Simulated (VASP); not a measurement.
# Vibrations of AlAs: a test of the settings

Aim: test the modes of AlAs against the numerical settings. The starting structure is a measured crystal structure from the Crystallography Open Database.

Program: VASP 6.6.1. Level of theory: Kohn-Sham DFT with plane waves and PAW; LDA. Results are calculated unless marked as measured.

## (1) Starting point

The structure is cubic, space group F-43m (No. 216). The conventional cell has a = 5.661 Å, b = 5.661 Å, c = 5.661 Å, α = 90.00°, β = 90.00°, γ = 90.00°. As has 4 Al at 2.45 Å nearest. Nearest to Al lie 4 As at 2.45 Å. Farther neighbours are not listed.

As a file:

```
As Al
1.0
     0.00000    2.83040    2.83040
     2.83040    0.00000    2.83040
     2.83040    2.83040    0.00000
As Al
1 1
Direct
  0.75000 0.75000 0.75000
  0.00000 0.00000 0.00000
```

## (2) Reference modes

The cell comes from a relaxation at this level, not shown (44.79 Å³).

Contents of INCAR:

```
SYSTEM = AlAs
PREC = Accurate
ENCUT = 450
EDIFF = 1E-08
NELM = 100
ISMEAR = 0
SIGMA = 0.03
LREAL = .FALSE.
ALGO = Normal
GGA = CA
NBANDS = 10
LORBIT = 11
LWAVE = .FALSE.
LCHARG = .FALSE.
KPAR = 8
IBRION = 8
LEPSILON = .TRUE.
LPEAD = .TRUE.
ISIF = 2
```

Contents of POSCAR:

```
AlAs
1.0
    0.0000000000      2.8188019897      2.8188019897
    2.8188019897      0.0000000000      2.8188019897
    2.8188019897      2.8188019897      0.0000000000
As Al
1 1
Direct
    0.7500000000      0.7500000000      0.7500000000
    0.0000000000      0.0000000000      0.0000000000
```

Contents of KPOINTS:

```
Automatic mesh
0
Gamma
10 10 10
0 0 0
```

The projector-augmented-wave data sets are As and Al (LDA family, release 64).

Command:

```bash
$ mpirun -np 8 vasp_std
```

The log of the run:

```text
[banner, memory and clock lines left out]
running    8 mpi-ranks, on    1 nodes
 distrk:  each k-point on    1 cores,    8 groups
 distr:  one band on    1 cores,    1 groups

 POSCAR found type information on POSCAR AsAl
 POSCAR found :  2 types and       2 ions
|                                                                             |
|           W    W    AA    RRRRR   N    N  II  N    N   GGGG   !!!           |
|           W    W   A  A   R    R  NN   N  II  NN   N  G    G  !!!           |
|           W    W  A    A  R    R  N N  N  II  N N  N  G       !!!           |
|           W WW W  AAAAAA  RRRRR   N  N N  II  N  N N  G  GGG   !            |
|           WW  WW  A    A  R   R   N   NN  II  N   NN  G    G                |
|           W    W  A    A  R    R  N    N  II  N    N   GGGG   !!!           |
|                                                                             |
|     For optimal performance we recommend to set                             |
|       NCORE = 2 up to number-of-cores-per-socket                            |
|     NCORE specifies how many cores store one orbital (NPAR=cpu/NCORE).      |
|     This setting can greatly improve the performance of VASP for DFT.       |
|     The default, NCORE=1 might be grossly inefficient on modern             |
|     multi-core architectures or massively parallel machines. Do your        |
|     Unfortunately you need to use the default for GW and RPA                |
|     calculations (for HF NCORE is supported but not extensively tested      |
|     yet).                                                                   |
|                                                                             |

 LDA part: xc-table for (Slater(with rela. corr.)+CA(PZ))
 , standard interpolation
 POSCAR, INCAR and KPOINTS ok, starting setup
 FFT: planning ... GRIDC
 FFT: planning ... GRID_SOFT
 FFT: planning ... GRID
 WAVECAR not read
 entering main loop
       N       E                     dE             d eps       ncg     rms          rms(c)
DAV:   1     0.108436817935E+02    0.10844E+02   -0.28427E+03   964   0.530E+02
DAV:   2    -0.100308625911E+02   -0.20875E+02   -0.20063E+02  1194   0.878E+01
DAV:   3    -0.108302326997E+02   -0.79937E+00   -0.79862E+00  1202   0.176E+01
DAV:   4    -0.108352997596E+02   -0.50671E-02   -0.50667E-02  1118   0.165E+00
DAV:   5    -0.108353549124E+02   -0.55153E-04   -0.55152E-04  1146   0.162E-01    0.340E+00
DAV:   6    -0.105768774231E+02    0.25848E+00   -0.42699E-01  1006   0.253E+00    0.192E+00
DAV:   7    -0.105192765816E+02    0.57601E-01   -0.19284E-01  1128   0.180E+00    0.666E-01
DAV:   8    -0.105157133846E+02    0.35632E-02   -0.13598E-02  1000   0.572E-01    0.913E-02
DAV:   9    -0.105156747159E+02    0.38669E-04   -0.74836E-04  1052   0.149E-01    0.418E-02
DAV:  10    -0.105156863310E+02   -0.11615E-04   -0.35916E-05  1050   0.326E-02    0.108E-02
DAV:  11    -0.105156875605E+02   -0.12296E-05   -0.25283E-06  1134   0.946E-03    0.620E-03
DAV:  12    -0.105156872161E+02    0.34449E-06   -0.15298E-06  1022   0.503E-03    0.129E-03
DAV:  13    -0.105156872194E+02   -0.33780E-08   -0.41376E-08  1098   0.136E-03
   1 F= -.10515687E+02 E0= -.10515687E+02  d E =-.522969E-15
 Linear response reoptimize wavefunctions to high precision
DAV:   1    -0.105156872178E+02    0.16763E-08   -0.50790E-09  1022   0.329E-04
DAV:   2    -0.105156872178E+02    0.18190E-11   -0.89931E-11   542   0.693E-05
 Linear response to external field (no local field effect), progress :
  Direction:   1
       N       E                     dE             d eps       ncg     rms          rms(c)
RMM:   1    -0.135026762830E+01   -0.13503E+01   -0.58336E+00   546   0.351E+00
RMM:   2    -0.138185059551E+01   -0.31583E-01   -0.15317E-02   564   0.640E-01
RMM:   3    -0.138197016852E+01   -0.11957E-03   -0.18899E-04   564   0.719E-02
RMM:   4    -0.138197120258E+01   -0.10341E-05   -0.40569E-06   564   0.108E-02
RMM:   5    -0.138197123008E+01   -0.27499E-07   -0.14963E-07   563   0.194E-03
RMM:   6    -0.138197122855E+01    0.15330E-08   -0.42082E-09   538   0.358E-04
 change of polarisation eV/A/(eV/A) component  1 :     2.764     1.548     0.299
 dielectric tensor                  component  1 :    12.165     6.254     1.206
 Linear response to external field (no local field effect), progress :
  Direction:   2
       N       E                     dE             d eps       ncg     rms          rms(c)
RMM:   1    -0.141160157750E+01   -0.14116E+01   -0.60898E+00   556   0.358E+00
RMM:   2    -0.144429703581E+01   -0.32695E-01   -0.18066E-02   564   0.676E-01
RMM:   3    -0.144443949282E+01   -0.14246E-03   -0.20524E-04   564   0.754E-02
RMM:   4    -0.144444053157E+01   -0.10388E-05   -0.44940E-06   564   0.111E-02
RMM:   5    -0.144444055146E+01   -0.19885E-07   -0.15855E-07   563   0.199E-03
RMM:   6    -0.144444055032E+01    0.11327E-08   -0.67362E-09   531   0.366E-04
 change of polarisation eV/A/(eV/A) component  2 :     1.548     2.889    -0.378
 dielectric tensor                  component  2 :     6.253    12.670    -1.525
 Linear response to external field (no local field effect), progress :
  Direction:   3
       N       E                     dE             d eps       ncg     rms          rms(c)
RMM:   1    -0.554352477676E+00   -0.55435E+00   -0.21200E+00   549   0.249E+00
[...]
Linear response to external field, progress :
  Direction:   1
       N       E                     dE             d eps       ncg     rms          rms(c)
RMM:   1    -0.110571249250E+01   -0.11057E+01   -0.46842E+00  1946   0.319E+00
RMM:   2    -0.113256274800E+01   -0.26850E-01   -0.13357E-02  2052   0.589E-01    0.147E+00
RMM:   3    -0.107839071230E+01    0.54172E-01   -0.35996E-02  5136   0.826E-01    0.806E-01
RMM:   4    -0.110816296094E+01   -0.29772E-01   -0.35731E-02  7163   0.862E-01    0.144E-01
RMM:   5    -0.112012847918E+01   -0.11966E-01   -0.10249E-03  5398   0.191E-01    0.187E-02
RMM:   6    -0.112067093902E+01   -0.54246E-03   -0.28489E-05  6702   0.303E-02    0.109E-02
RMM:   7    -0.112102552133E+01   -0.35458E-03   -0.17505E-06  5963   0.845E-03    0.807E-04
RMM:   8    -0.112102548123E+01    0.40096E-07   -0.45011E-08  6613   0.101E-03    0.405E-04
RMM:   9    -0.112102727862E+01   -0.17974E-05    0.12503E-08  6446   0.323E-04    0.338E-05
RMM:  10    -0.112102770599E+01   -0.42737E-06    0.61532E-08  5464   0.632E-05    0.121E-05
RMM:  11    -0.112102763750E+01    0.68493E-07   -0.12630E-08  4732   0.498E-05    0.247E-06
 change of polarisation eV/A/(eV/A) component  1 :     2.082     0.599     0.348
 dielectric tensor                  component  1 :     9.410     2.421     1.406
 Linear response to external field, progress :
  Direction:   2
       N       E                     dE             d eps       ncg     rms          rms(c)
RMM:   1    -0.110565198839E+01   -0.11057E+01   -0.46836E+00  1946   0.319E+00
RMM:   2    -0.113256406707E+01   -0.26912E-01   -0.13352E-02  2052   0.589E-01    0.147E+00
RMM:   3    -0.107839287835E+01    0.54171E-01   -0.35974E-02  5136   0.826E-01    0.806E-01
RMM:   4    -0.110816617996E+01   -0.29773E-01   -0.35728E-02  7161   0.862E-01    0.144E-01
RMM:   5    -0.112012724552E+01   -0.11961E-01   -0.10264E-03  5398   0.191E-01    0.187E-02
RMM:   6    -0.112067133232E+01   -0.54409E-03   -0.28763E-05  6700   0.303E-02    0.109E-02
RMM:   7    -0.112102573415E+01   -0.35440E-03   -0.17774E-06  5964   0.845E-03    0.806E-04
RMM:   8    -0.112102564691E+01    0.87244E-07   -0.59787E-08  6613   0.101E-03    0.405E-04
RMM:   9    -0.112102697860E+01   -0.13317E-05   -0.23737E-08  6448   0.322E-04    0.349E-05
RMM:  10    -0.112102795534E+01   -0.97674E-06   -0.55679E-08  5482   0.635E-05    0.120E-05
RMM:  11    -0.112102755820E+01    0.39714E-06   -0.13036E-08  4713   0.496E-05    0.260E-06
 change of polarisation eV/A/(eV/A) component  2 :     0.528     2.082     0.345
 dielectric tensor                  component  2 :     2.133     9.410     1.393
 Linear response to external field, progress :
  Direction:   3
       N       E                     dE             d eps       ncg     rms          rms(c)
RMM:   1    -0.110563717380E+01   -0.11056E+01   -0.46835E+00  1946   0.319E+00
RMM:   2    -0.113256315025E+01   -0.26926E-01   -0.13357E-02  2052   0.589E-01    0.147E+00
RMM:   3    -0.107839101344E+01    0.54172E-01   -0.35997E-02  5136   0.826E-01    0.806E-01
RMM:   4    -0.110816328296E+01   -0.29772E-01   -0.35733E-02  7164   0.862E-01    0.144E-01
RMM:   5    -0.112012806105E+01   -0.11965E-01   -0.10252E-03  5398   0.191E-01    0.187E-02
RMM:   6    -0.112067061797E+01   -0.54256E-03   -0.28530E-05  6701   0.303E-02    0.109E-02
RMM:   7    -0.112102559164E+01   -0.35497E-03   -0.17490E-06  5963   0.845E-03    0.807E-04
RMM:   8    -0.112102557752E+01    0.14117E-07   -0.41852E-08  6614   0.101E-03    0.405E-04
RMM:   9    -0.112102743607E+01   -0.18585E-05    0.34440E-08  6447   0.323E-04    0.347E-05
RMM:  10    -0.112102821033E+01   -0.77426E-06    0.12840E-07  5480   0.635E-05    0.120E-05
RMM:  11    -0.112102771256E+01    0.49777E-06   -0.72659E-08  4711   0.495E-05    0.259E-06
 change of polarisation eV/A/(eV/A) component  3 :     0.433     0.514     2.082
 dielectric tensor                  component  3 :     1.749     2.078     9.410
 Linear response DOF=           2
 Linear response progress:
  Degree of freedom:   1/  2
       N       E                     dE             d eps       ncg     rms          rms(c)
RMM:   1    -0.459086118579E-01   -0.45909E-01    0.85950E-02  7780   0.118E+00
RMM:   2    -0.461087124288E-01   -0.20010E-03   -0.10321E-03  5450   0.198E-01    0.879E-02
RMM:   3    -0.462413843282E-01   -0.13267E-03   -0.10725E-04  5603   0.438E-02    0.497E-02
RMM:   4    -0.466077606655E-01   -0.36638E-03   -0.87192E-05  5538   0.389E-02    0.635E-03
RMM:   5    -0.465992102407E-01    0.85504E-05   -0.65639E-06  5759   0.766E-03    0.218E-03
RMM:   6    -0.465938016405E-01    0.54086E-05   -0.11239E-07  5950   0.110E-03    0.128E-03
RMM:   7    -0.465907647074E-01    0.30369E-05   -0.79641E-08  5904   0.365E-04    0.182E-04
RMM:   8    -0.465906319162E-01    0.13279E-06   -0.26178E-08  6055   0.882E-05    0.186E-05
RMM:   9    -0.465906797853E-01   -0.47869E-07    0.28680E-08  6061   0.302E-05    0.312E-06
RMM:  10    -0.465906846528E-01   -0.48675E-08    0.41607E-08  6223   0.173E-05    0.216E-06
 first order change of Fermi-energy   0.32955E-01
 force on displaced ion       1 direction 1 :  -9.397  -0.000  -0.000
 Born effective charge ion    1 direction 1 :  -2.127   0.000   0.000
 Linear response progress:
  Degree of freedom:   2/  2
       N       E                     dE             d eps       ncg     rms          rms(c)
RMM:   1    -0.701578983250E-02   -0.70158E-02    0.93674E-04  7931   0.538E-01
RMM:   2    -0.592896997733E-02    0.10868E-02   -0.56165E-04  5328   0.132E-01    0.494E-02
RMM:   3    -0.585916514682E-02    0.69805E-04   -0.34442E-06  5645   0.243E-02    0.300E-02
RMM:   4    -0.582804153276E-02    0.31124E-04   -0.16128E-05  5541   0.203E-02    0.219E-03
RMM:   5    -0.582000777021E-02    0.80338E-05   -0.48510E-07  5799   0.288E-03    0.671E-04
RMM:   6    -0.581733782423E-02    0.26699E-05   -0.18614E-07  5783   0.836E-04    0.225E-04
RMM:   7    -0.581694217368E-02    0.39565E-06   -0.31898E-07  5834   0.220E-04    0.414E-05
RMM:   8    -0.581686871237E-02    0.73461E-07   -0.31485E-08  5937   0.409E-05    0.170E-05
RMM:   9    -0.581688718646E-02   -0.18474E-07   -0.13394E-08  6023   0.202E-05    0.247E-06
RMM:  10    -0.581689343461E-02   -0.62481E-08    0.79405E-09  5928   0.104E-05    0.712E-07
 first order change of Fermi-energy  -0.32672E-01
 force on displaced ion       2 direction 1 :  -9.401   0.000   0.000
 Born effective charge ion    2 direction 1 :   2.125   0.000   0.000
 Born effective charges drift removed
 Linear response finished
```

Elapsed: 77 s, on 8 MPI ranks of Intel Xeon Platinum 8259CL at 2.50GHz (Skylake/Cascade Lake), shared host; peak memory 2.9 GiB.

The logs omit lines about the potential files and the build; timing stands in the text.

Parts of OUTCAR (step 2):

```text
ion  position               nearest neighbor table
   1  0.750  0.750  0.750-   2 2.44   2 2.44   2 2.44   2 2.44
   2  0.000  0.000  0.000-   1 2.44   1 2.44   1 2.44   1 2.44

  LATTYP: Found a face centered cubic cell.
 ALAT       =     5.6376039794

 Subroutine GETGRP returns: Found 24 space group operations
 (whereof 24 operations were pure point group operations)

The static configuration has the point symmetry T_d .

 Found     47 irreducible k-points:

   k-points           NKPTS =     47   k-points in BZ     NKDIM =     47   number of bands    NBANDS=     10

   dimension x,y,z NGX =    28 NGY =   28 NGZ =   28
   dimension x,y,z NGXF=    56 NGYF=   56 NGZF=   56

   ENCUT  =  450.0 eV  33.07 Ry    5.75 a.u.   6.90  6.90  6.90*2*pi/ulx,y,z

   NELECT =       8.0000    total number of electrons

 k-points in reciprocal lattice and weights: Automatic mesh
   0.00000000  0.00000000  0.00000000       0.001
   0.10000000  0.00000000  0.00000000       0.008
   0.20000000  0.00000000  0.00000000       0.008
   0.30000000  0.00000000  0.00000000       0.008
   0.40000000  0.00000000  0.00000000       0.008
   0.50000000  0.00000000  0.00000000       0.004
   0.10000000  0.10000000  0.00000000       0.006
   0.20000000  0.10000000  0.00000000       0.024
   0.30000000  0.10000000  0.00000000       0.024
[...]
-0.30000000  0.40000000  0.20000000       0.024
  -0.30000000  0.50000000  0.20000000       0.012

 average (electrostatic) potential at core
       1 -52.8951       2 -74.2544

  Total       -0.0008458     -0.0008458     -0.0008458      0.0000000      0.0000000      0.0000000
  in kB       -0.0302533     -0.0302533     -0.0302533      0.0000000      0.0000000      0.0000000
  external PRESSURE =      -0.0302533 kB  Pullay stress =       0.0000000 kB

  energy-cutoff  :      450.00
  volume of cell :       44.79
      direct lattice vectors                 reciprocal lattice vectors
     0.000000000  2.818801990  2.818801990    -0.177380320  0.177380320  0.177380320
     2.818801990  0.000000000  2.818801990     0.177380320 -0.177380320  0.177380320
     2.818801990  2.818801990  0.000000000     0.177380320  0.177380320 -0.177380320

 POSITION                                       TOTAL-FORCE (eV/Angst)
 -----------------------------------------------------------------------------------
      4.22820      4.22820      4.22820         0.000000      0.000000      0.000000
      0.00000      0.00000      0.00000        -0.000000     -0.000000     -0.000000
 -----------------------------------------------------------------------------------
    total drift:                               -0.000000     -0.000000     -0.000000

 MACROSCOPIC STATIC DIELECTRIC TENSOR (including local field effects in DFT)
 ------------------------------------------------------
           9.409748     0.000000    -0.000000
          -0.000000     9.409748     0.000000
           0.000000     0.000000     9.409748
 ------------------------------------------------------

 PIEZOELECTRIC TENSOR (including local field effects)  for field in x, y, z        (C/m^2)
          XX          YY          ZZ          XY          YZ          ZX
  --------------------------------------------------------------------------------
  x    -0.00000    -0.00000    -0.00000     0.00000     0.65985     0.00000
  y     0.00000     0.00000     0.00000     0.00000     0.00000     0.65985
  z    -0.00000    -0.00000    -0.00000     0.65985     0.00000     0.00000

 BORN EFFECTIVE CHARGES (including local field effects) (in |e|, cummulative output)
 ---------------------------------------------------------------------------------
 ion    1
    1    -2.12772    -0.00000     0.00000
    2     0.00000    -2.12772    -0.00000
    3     0.00000    -0.00000    -2.12772
 ion    2
    1     2.12772     0.00000     0.00000
    2    -0.00000     2.12772     0.00000
    3    -0.00000     0.00000     2.12772

 Eigenvectors and eigenvalues of the dynamical matrix
 ----------------------------------------------------

   1 f  =   10.761545 THz    67.616780 2PiTHz  358.966493 cm-1    44.506153 meV
             X         Y         Z           dx          dy          dz
      4.228203  4.228203  4.228203     0.027606    0.469449    0.208658
      0.000000  0.000000  0.000000    -0.046012   -0.782462   -0.347784

   2 f  =   10.761545 THz    67.616780 2PiTHz  358.966493 cm-1    44.506153 meV
             X         Y         Z           dx          dy          dz
      4.228203  4.228203  4.228203     0.018649    0.207905   -0.470223
      0.000000  0.000000  0.000000    -0.031084   -0.346530    0.783753

   3 f  =   10.761545 THz    67.616780 2PiTHz  358.966493 cm-1    44.506153 meV
             X         Y         Z           dx          dy          dz
      4.228203  4.228203  4.228203    -0.513393    0.032795   -0.005861
      0.000000  0.000000  0.000000     0.855707   -0.054662    0.009769

   4 f/i=    0.001087 THz     0.006830 2PiTHz    0.036259 cm-1     0.004495 meV
             X         Y         Z           dx          dy          dz
      4.228203  4.228203  4.228203     0.847086    0.130663    0.026288
      0.000000  0.000000  0.000000     0.508220    0.078393    0.015772

   5 f/i=    0.001087 THz     0.006830 2PiTHz    0.036259 cm-1     0.004495 meV
             X         Y         Z           dx          dy          dz
      4.228203  4.228203  4.228203    -0.035063    0.055298    0.855003
      0.000000  0.000000  0.000000    -0.021037    0.033177    0.512971

   6 f/i=    0.001087 THz     0.006830 2PiTHz    0.036259 cm-1     0.004495 meV
             X         Y         Z           dx          dy          dz
      4.228203  4.228203  4.228203     0.128586   -0.845687    0.059969
      0.000000  0.000000  0.000000     0.077147   -0.507382    0.035979

 MACROSCOPIC STATIC DIELECTRIC TENSOR IONIC CONTRIBUTION
 ------------------------------------------------------
           1.945756     0.000000    -0.000000
           0.000000     1.945756     0.000000
          -0.000000     0.000000     1.945756
 ------------------------------------------------------

 ELASTIC MODULI CONTR FROM IONIC RELAXATION (kBar)
 Direction    XX          YY          ZZ          XY          YZ          ZX
 --------------------------------------------------------------------------------
 XX          -0.0000      0.0000     -0.0000     -0.0000      0.0000     -0.0000
 YY           0.0000     -0.0000      0.0000     -0.0000     -0.0000      0.0000
 ZZ          -0.0000      0.0000     -0.0000      0.0000     -0.0000     -0.0000
 XY          -0.0000     -0.0000      0.0000   -237.3553      0.0000      0.0000
 YZ           0.0000     -0.0000     -0.0000      0.0000   -237.3553      0.0000
 ZX          -0.0000      0.0000     -0.0000      0.0000      0.0000   -237.3553
 --------------------------------------------------------------------------------

 PIEZOELECTRIC TENSOR IONIC CONTR  for field in x, y, z        (C/m^2)
          XX          YY          ZZ          XY          YZ          ZX
  --------------------------------------------------------------------------------
  x     0.00000    -0.00000    -0.00000     0.00000    -0.63946    -0.00000
  y    -0.00000     0.00000    -0.00000    -0.00000     0.00000    -0.63946
  z    -0.00000    -0.00000     0.00000    -0.63946     0.00000    -0.00000
```

Energies printed during the response cycles are not total energies of the cell.

Reference: the zone-centre mode is T2 359.0 cm⁻¹.

[end of part 1 of 2]

[Lines on the potential files, build, host, timing and source positions are cut from VASP's logs without a mark.]

[Logs are printed without paths, hosts, clocks, repeated set-up lines and the standing remarks that a program may print on its own settings, such as how far it seeks lower states.]

[Hosts, paths, dates, database ids (printed as entryN), source tags and the programs' standing remarks are cut or masked in the printed files.]
